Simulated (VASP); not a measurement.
# CsLuS2 (R-3m) in VASP: further runs, part 2 of 2

VASP 6.6.1. Earlier steps stand in the parts before.

## 5. Single point, PBEsol

This run uses another cell than the first one, of 26.73 Å³/atom.

INCAR

```
SYSTEM = CsLuS2
ALGO = Normal ; EDIFF = 1E-7
ENCUT = 520 ; GGA = PS
ISIF = 2 ; ISMEAR = 0
LASPH = .TRUE. ; LCHARG = .FALSE.
LREAL = .FALSE. ; LWAVE = .FALSE.
NBANDS = 31 ; NELM = 100
PREC = Accurate ; SIGMA = 0.01
```

KPOINTS

```
k-points
0
G
  6 6 6
  0 0 0
```

POSCAR

```
CsLuS2
1.0
    1.9755569384      1.1405883302      7.9074670636
   -1.9755569384      1.1405883302      7.9074670636
    0.0000000000     -2.2811766603      7.9074670637
Cs Lu S
1 1 2
Direct
    0.0000000000      0.0000000000      0.0000000000
    0.5000000000      0.5000000000      0.5000000000
    0.7730060600      0.7730060600      0.7730060600
    0.2269939400      0.2269939400      0.2269939400
```

Potentials or basis: VASP PAW PBE potentials, release 64 (Cs_sv, Lu, S).

Run with:

```
$ cat potpaw_PBE.64/Cs_sv/POTCAR potpaw_PBE.64/Lu/POTCAR potpaw_PBE.64/S/POTCAR > POTCAR
$ mpirun -np 1 vasp_std > vasp.out
```

OUTCAR:

```text
SYSTEM = CsLuS2
   EDIFF = 1E-7
   ENCUT = 520
   GGA = PS
   ISIF = 2
   ISMEAR = 0
   LASPH = .TRUE.
   LREAL = .FALSE.
   NELM = 100
   PREC = Accurate

 ion  position               nearest neighbor table
   1  0.000  0.000  0.000-
   2  0.500  0.500  0.500-   4 2.69   4 2.69   3 2.69   3 2.69   4 2.69   3 2.69
   3  0.773  0.773  0.773-   2 2.69   2 2.69   2 2.69
   4  0.227  0.227  0.227-   2 2.69   2 2.69   2 2.69

  LATTYP: Found a trigonal (rhomboedric) cell.
 ALAT       =     8.2299333119
 COS(alpha) =     0.8847564930

  Lattice vectors:

 A1 = (   1.9755569384,   1.1405883302,   7.9074670636)
 A2 = (  -1.9755569384,   1.1405883302,   7.9074670636)
 A3 = (   0.0000000000,  -2.2811766603,   7.9074670637)

Analysis of symmetry for initial positions (statically):
=====================================================================
 Subroutine PRICEL returns:
 Original cell was already a primitive cell.

 Routine SETGRP: Setting up the symmetry group for a
 trigonal (rhombohedral) supercell.

 Subroutine GETGRP returns: Found 12 space group operations
 (whereof 12 operations were pure point group operations)
 out of a pool of 12 trial point group operations.

The static configuration has the point symmetry D_3d.

Analysis of symmetry for dynamics (positions and initial velocities):
=====================================================================
 Subroutine PRICEL returns:
 Original cell was already a primitive cell.

 Routine SETGRP: Setting up the symmetry group for a
 trigonal (rhombohedral) supercell.

 Subroutine GETGRP returns: Found 12 space group operations
 (whereof 12 operations were pure point group operations)
 out of a pool of 12 trial point group operations.

The dynamic configuration has the point symmetry D_3d.

 Subroutine INISYM returns: Found 12 space group operations
[... 118 lines left out ...]
   IALGO  =     38    algorithm
   IMIX   =      4    mixing-type and parameters
     AMIX     =   0.40;   BMIX     =  1.00
     AMIX_MAG =   1.60;   BMIX_MAG =  1.00
  volume/ion in A,a.u.               =      26.73       180.36
  Fermi-wavevector in a.u.,A,eV,Ry     =   1.235924  2.335558 20.783007  1.527508
  Thomas-Fermi vector in A             =   2.370554
   LORBIT       =      0    0 simple, 1 ext, 2 COOP (PROOUT), +10 PAW based schemes
   GGA     = PS    functional components
   LHFCALC =     F    Hartree Fock is set to
   AEXX    =    0.0000 exact exchange contribution
   IVDW    =     0    specifies the selected vdW correction
   LEPSILON=     F    determine dielectric tensor
   LRPA    =     F    only Hartree local field effects (RPA)
 non-spin polarized calculation
 Gauss-broadening in eV      SIGMA  =   0.01
  energy-cutoff  :      520.00
  volume of cell :      106.91
 maximum number of plane-waves:      2910
 NGX is ok and might be reduce to    64
   NGX = 31   NGY = 31   NGZ = 31

 number of electron      45.9999996 magnetization

 Free energy of the ion-electron system (eV)
  ---------------------------------------------------
  ext. energy  EPLUGINS =         0.00000000
  ---------------------------------------------------
  free energy    TOTEN  =       -21.98775553 eV

  energy without entropy =      -21.98775553  energy(sigma->0) =      -21.98775553

 E-fermi :   2.4929     XC(G=0):  -9.7398

 val. band max:        2.4333948312   @ k =   0.0000   0.0000   0.0000
 cond. band min:       4.2558912303   @ k =   0.5000   0.5000  -0.0000
 fundamental gap:      1.8224963990
 Fermi energy:         2.4928567983

 k-point     1 :       0.0000    0.0000    0.0000
  band No.  band energies     occupation
      1     -52.4844      2.00000
      2     -23.2297      2.00000
      3     -23.1114      2.00000
      4     -23.1114      2.00000
      5     -18.8352      2.00000
      6      -9.3538      2.00000
[... 805 lines left out ...]
     30       8.9708      0.00000
     31       9.1273      0.00000

 [... further k-points ...]

------------------------ aborting loop because EDIFF is reached ----------------------------------------

  FORCE on cell =-STRESS in cart. coord.  units (eV):
  Direction    XX          YY          ZZ          XY          YZ          ZX
  --------------------------------------------------------------------------------------
  -------------------------------------------------------------------------------------
  Total        0.1394887      0.1394887      0.1096592      0.0000000     -0.0000000      0.0000000
  in kB        2.0904633      2.0904633      1.6434198      0.0000000     -0.0000000      0.0000000
  external PRESSURE =       1.9414488 kB  Pullay stress =       0.0000000 kB

 VOLUME and BASIS-vectors are now :
 -----------------------------------------------------------------------------
  energy-cutoff  :      520.00
  volume of cell :      106.91
      direct lattice vectors                 reciprocal lattice vectors
     1.975556938  1.140588330  7.907467064     0.253093186  0.146123419  0.042154249
    -1.975556938  1.140588330  7.907467064    -0.253093186  0.146123419  0.042154249
     0.000000000 -2.281176660  7.907467064     0.000000000 -0.292246838  0.042154249

 POSITION                                       TOTAL-FORCE (eV/Angst)
 -----------------------------------------------------------------------------------
      0.00000      0.00000      0.00000         0.000000      0.000000      0.000000
      0.00000      0.00000     11.86120        -0.000000      0.000000      0.000000
      0.00000      0.00000     18.33756        -0.000000     -0.000000     -0.018190
      0.00000      0.00000      5.38484        -0.000000      0.000000      0.018190
 -----------------------------------------------------------------------------------
    total drift:                                0.000000      0.000000     -0.000000

  FREE ENERGIE OF THE ION-ELECTRON SYSTEM (eV)
  ---------------------------------------------------
  free  energy   TOTEN  =       -21.9877555264 eV

  energy  without entropy=      -21.9877555264  energy(sigma->0) =      -21.98775553
```

Run time: 15 min. Hardware: 1 thread of Oxide Virtual Turin-like, shared host; peak memory 0.61 GiB.

Results:

```
Free energy            : -21.9878 eV
Pressure               : 0.2 GPa
Largest force          : 0.018 eV/Å
Band gap on the k mesh : 1.82 eV (least direct gap 2.54 eV)
```

Forces on the atoms (eV/Å):
```
Cs   0.000  0.000  0.000
Lu   0.000  0.000  0.000
S    0.000  0.000 -0.018
S    0.000  0.000  0.018
```

Caveat: the PAW data sets were made with another functional, which shifts forces and pressure a little; spin-orbit coupling is left out, which moves the levels of the heavy elements.

## 6. Single point, PBEsol

This run uses another cell than the first one, of 26.73 Å³/atom.

INCAR

```
  PREC = Accurate
  ENCUT = 520
  EDIFF = 1E-6
  ISMEAR = 0
  SIGMA = 0.01
  LREAL = False
  LASPH = True
  NELM = 80
  ALGO = Normal
  ISIF = 2
  LWAVE = False
  LCHARG = True
  GGA = PS
  LELF = True
  LVHAR = True
  NBANDS = 31
```

KPOINTS

```
Automatic mesh
0
Gamma
  6 6 6
```

POSCAR is that of step 5.

Potentials or basis: VASP PAW PBE potentials, release 64 (Cs_sv, Lu, S).

Run with:

```
$ cat potpaw_PBE.64/Cs_sv/POTCAR potpaw_PBE.64/Lu/POTCAR potpaw_PBE.64/S/POTCAR > POTCAR
$ mpirun -np 1 vasp_std > vasp.out
```

OUTCAR:

```text
PREC = Accurate
   ENCUT = 520
   EDIFF = 1E-6
   ISMEAR = 0
   LREAL = False
   LASPH = True
   NELM = 80
   ISIF = 2
   GGA = PS

 ion  position               nearest neighbor table
   1  0.000  0.000  0.000-
   2  0.500  0.500  0.500-   4 2.69   4 2.69   3 2.69   3 2.69   4 2.69   3 2.69
   3  0.773  0.773  0.773-   2 2.69   2 2.69   2 2.69
   4  0.227  0.227  0.227-   2 2.69   2 2.69   2 2.69

  LATTYP: Found a trigonal (rhomboedric) cell.
 ALAT       =     8.2299333119
 COS(alpha) =     0.8847564930

  Lattice vectors:

 A1 = (   1.9755569384,   1.1405883302,   7.9074670636)
 A2 = (  -1.9755569384,   1.1405883302,   7.9074670636)
 A3 = (   0.0000000000,  -2.2811766603,   7.9074670637)

Analysis of symmetry for initial positions (statically):
=====================================================================
 Subroutine PRICEL returns:
 Original cell was already a primitive cell.

 Routine SETGRP: Setting up the symmetry group for a
 trigonal (rhombohedral) supercell.

 Subroutine GETGRP returns: Found 12 space group operations
 (whereof 12 operations were pure point group operations)
 out of a pool of 12 trial point group operations.

The static configuration has the point symmetry D_3d.

Analysis of symmetry for dynamics (positions and initial velocities):
=====================================================================
 Subroutine PRICEL returns:
 Original cell was already a primitive cell.

 Routine SETGRP: Setting up the symmetry group for a
 trigonal (rhombohedral) supercell.

 Subroutine GETGRP returns: Found 12 space group operations
 (whereof 12 operations were pure point group operations)
 out of a pool of 12 trial point group operations.

The dynamic configuration has the point symmetry D_3d.

 Subroutine INISYM returns: Found 12 space group operations
[... 118 lines left out ...]
   IALGO  =     38    algorithm
   IMIX   =      4    mixing-type and parameters
     AMIX     =   0.40;   BMIX     =  1.00
     AMIX_MAG =   1.60;   BMIX_MAG =  1.00
  volume/ion in A,a.u.               =      26.73       180.36
  Fermi-wavevector in a.u.,A,eV,Ry     =   1.235924  2.335558 20.783007  1.527508
  Thomas-Fermi vector in A             =   2.370554
   LORBIT       =      0    0 simple, 1 ext, 2 COOP (PROOUT), +10 PAW based schemes
   GGA     = PS    functional components
   LHFCALC =     F    Hartree Fock is set to
   AEXX    =    0.0000 exact exchange contribution
   IVDW    =     0    specifies the selected vdW correction
   LEPSILON=     F    determine dielectric tensor
   LRPA    =     F    only Hartree local field effects (RPA)
 non-spin polarized calculation
 Gauss-broadening in eV      SIGMA  =   0.01
  energy-cutoff  :      520.00
  volume of cell :      106.91
 maximum number of plane-waves:      2910
 NGX is ok and might be reduce to    64
   NGX = 31   NGY = 31   NGZ = 31

 number of electron      45.9999996 magnetization

 Free energy of the ion-electron system (eV)
  ---------------------------------------------------
  ext. energy  EPLUGINS =         0.00000000
  ---------------------------------------------------
  free energy    TOTEN  =       -21.98775569 eV

  energy without entropy =      -21.98775569  energy(sigma->0) =      -21.98775569

 E-fermi :   2.4928     XC(G=0):  -9.7399

 val. band max:        2.4337973751   @ k =   0.0000   0.0000   0.0000
 cond. band min:       4.2556670789   @ k =   0.5000   0.5000  -0.0000
 fundamental gap:      1.8218697038
 Fermi energy:         2.4927563694

 k-point     1 :       0.0000    0.0000    0.0000
  band No.  band energies     occupation
      1     -52.4847      2.00000
      2     -23.2300      2.00000
      3     -23.1117      2.00000
      4     -23.1117      2.00000
      5     -18.8358      2.00000
      6      -9.3533      2.00000
[... 805 lines left out ...]
     30       8.9707      0.00000
     31       9.1270      0.00000

 [... further k-points ...]

------------------------ aborting loop because EDIFF is reached ----------------------------------------

  FORCE on cell =-STRESS in cart. coord.  units (eV):
  Direction    XX          YY          ZZ          XY          YZ          ZX
  --------------------------------------------------------------------------------------
  -------------------------------------------------------------------------------------
  Total        0.1673731      0.1673731      0.1356972      0.0000000     -0.0000000      0.0000000
  in kB        2.5083554      2.5083554      2.0336412      0.0000000     -0.0000000      0.0000000
  external PRESSURE =       2.3501174 kB  Pullay stress =       0.0000000 kB

 VOLUME and BASIS-vectors are now :
 -----------------------------------------------------------------------------
  energy-cutoff  :      520.00
  volume of cell :      106.91
      direct lattice vectors                 reciprocal lattice vectors
     1.975556938  1.140588330  7.907467064     0.253093186  0.146123419  0.042154249
    -1.975556938  1.140588330  7.907467064    -0.253093186  0.146123419  0.042154249
     0.000000000 -2.281176660  7.907467064     0.000000000 -0.292246838  0.042154249

 POSITION                                       TOTAL-FORCE (eV/Angst)
 -----------------------------------------------------------------------------------
      0.00000      0.00000      0.00000         0.000000     -0.000000     -0.000000
      0.00000      0.00000     11.86120         0.000000     -0.000000     -0.000000
      0.00000      0.00000     18.33756         0.000000     -0.000000     -0.018493
      0.00000      0.00000      5.38484         0.000000      0.000000      0.018493
 -----------------------------------------------------------------------------------
    total drift:                                0.000000      0.000000     -0.000000

  FREE ENERGIE OF THE ION-ELECTRON SYSTEM (eV)
  ---------------------------------------------------
  free  energy   TOTEN  =       -21.9877556907 eV

  energy  without entropy=      -21.9877556907  energy(sigma->0) =      -21.98775569
```

Wall time 11 min (1 thread of Oxide Virtual Turin-like, shared host); peak memory 0.6 GiB.

Results:

* Free energy: -21.9878 eV
* Pressure: 0.2 GPa
* Largest force: 0.018 eV/Å
* Band gap on the k mesh: 1.82 eV (least direct gap 2.54 eV)

Forces on the atoms (eV/Å):
```
Cs   0.000  0.000  0.000
Lu   0.000  0.000  0.000
S    0.000  0.000 -0.018
S    0.000  0.000  0.018
```

Caveat: the PAW data sets were made with another functional, which shifts forces and pressure a little; spin-orbit coupling is left out, which moves the levels of the heavy elements.

## 7. Summary

```csv
task,cell,gap on the mesh (eV),pressure (GPa),largest force (eV/Å)
relaxation of the atoms,"atoms relaxed from a = 8.189 Å, angles 27.8°, 4 atoms, atomic positions A",1.78,0.9,-
single point,"a = 8.189 Å, angles 27.8°, 4 atoms, atomic positions B",1.78,1.0,0.02
single point,"a = 8.192 Å, angles 27.9°, 4 atoms, atomic positions C",1.82,0.5,0.02
single point,"a = 8.230 Å, angles 27.8°, 4 atoms, atomic positions A",1.82,0.2,0.02
```

Alike in all rows: level PBEsol; potentials or basis VASP PAW PBE potentials, release 64 (Cs_sv, Lu, S); no spin polarisation; k mesh 6 × 6 × 6; cutoff (eV) 520; smearing gaussian 0.01 eV.

Caveats: the PAW data sets were made with another functional, which shifts forces and pressure a little; spin-orbit coupling is left out, which moves the levels of the heavy elements.

Absolute energies hang on the potentials; compare differences alone.
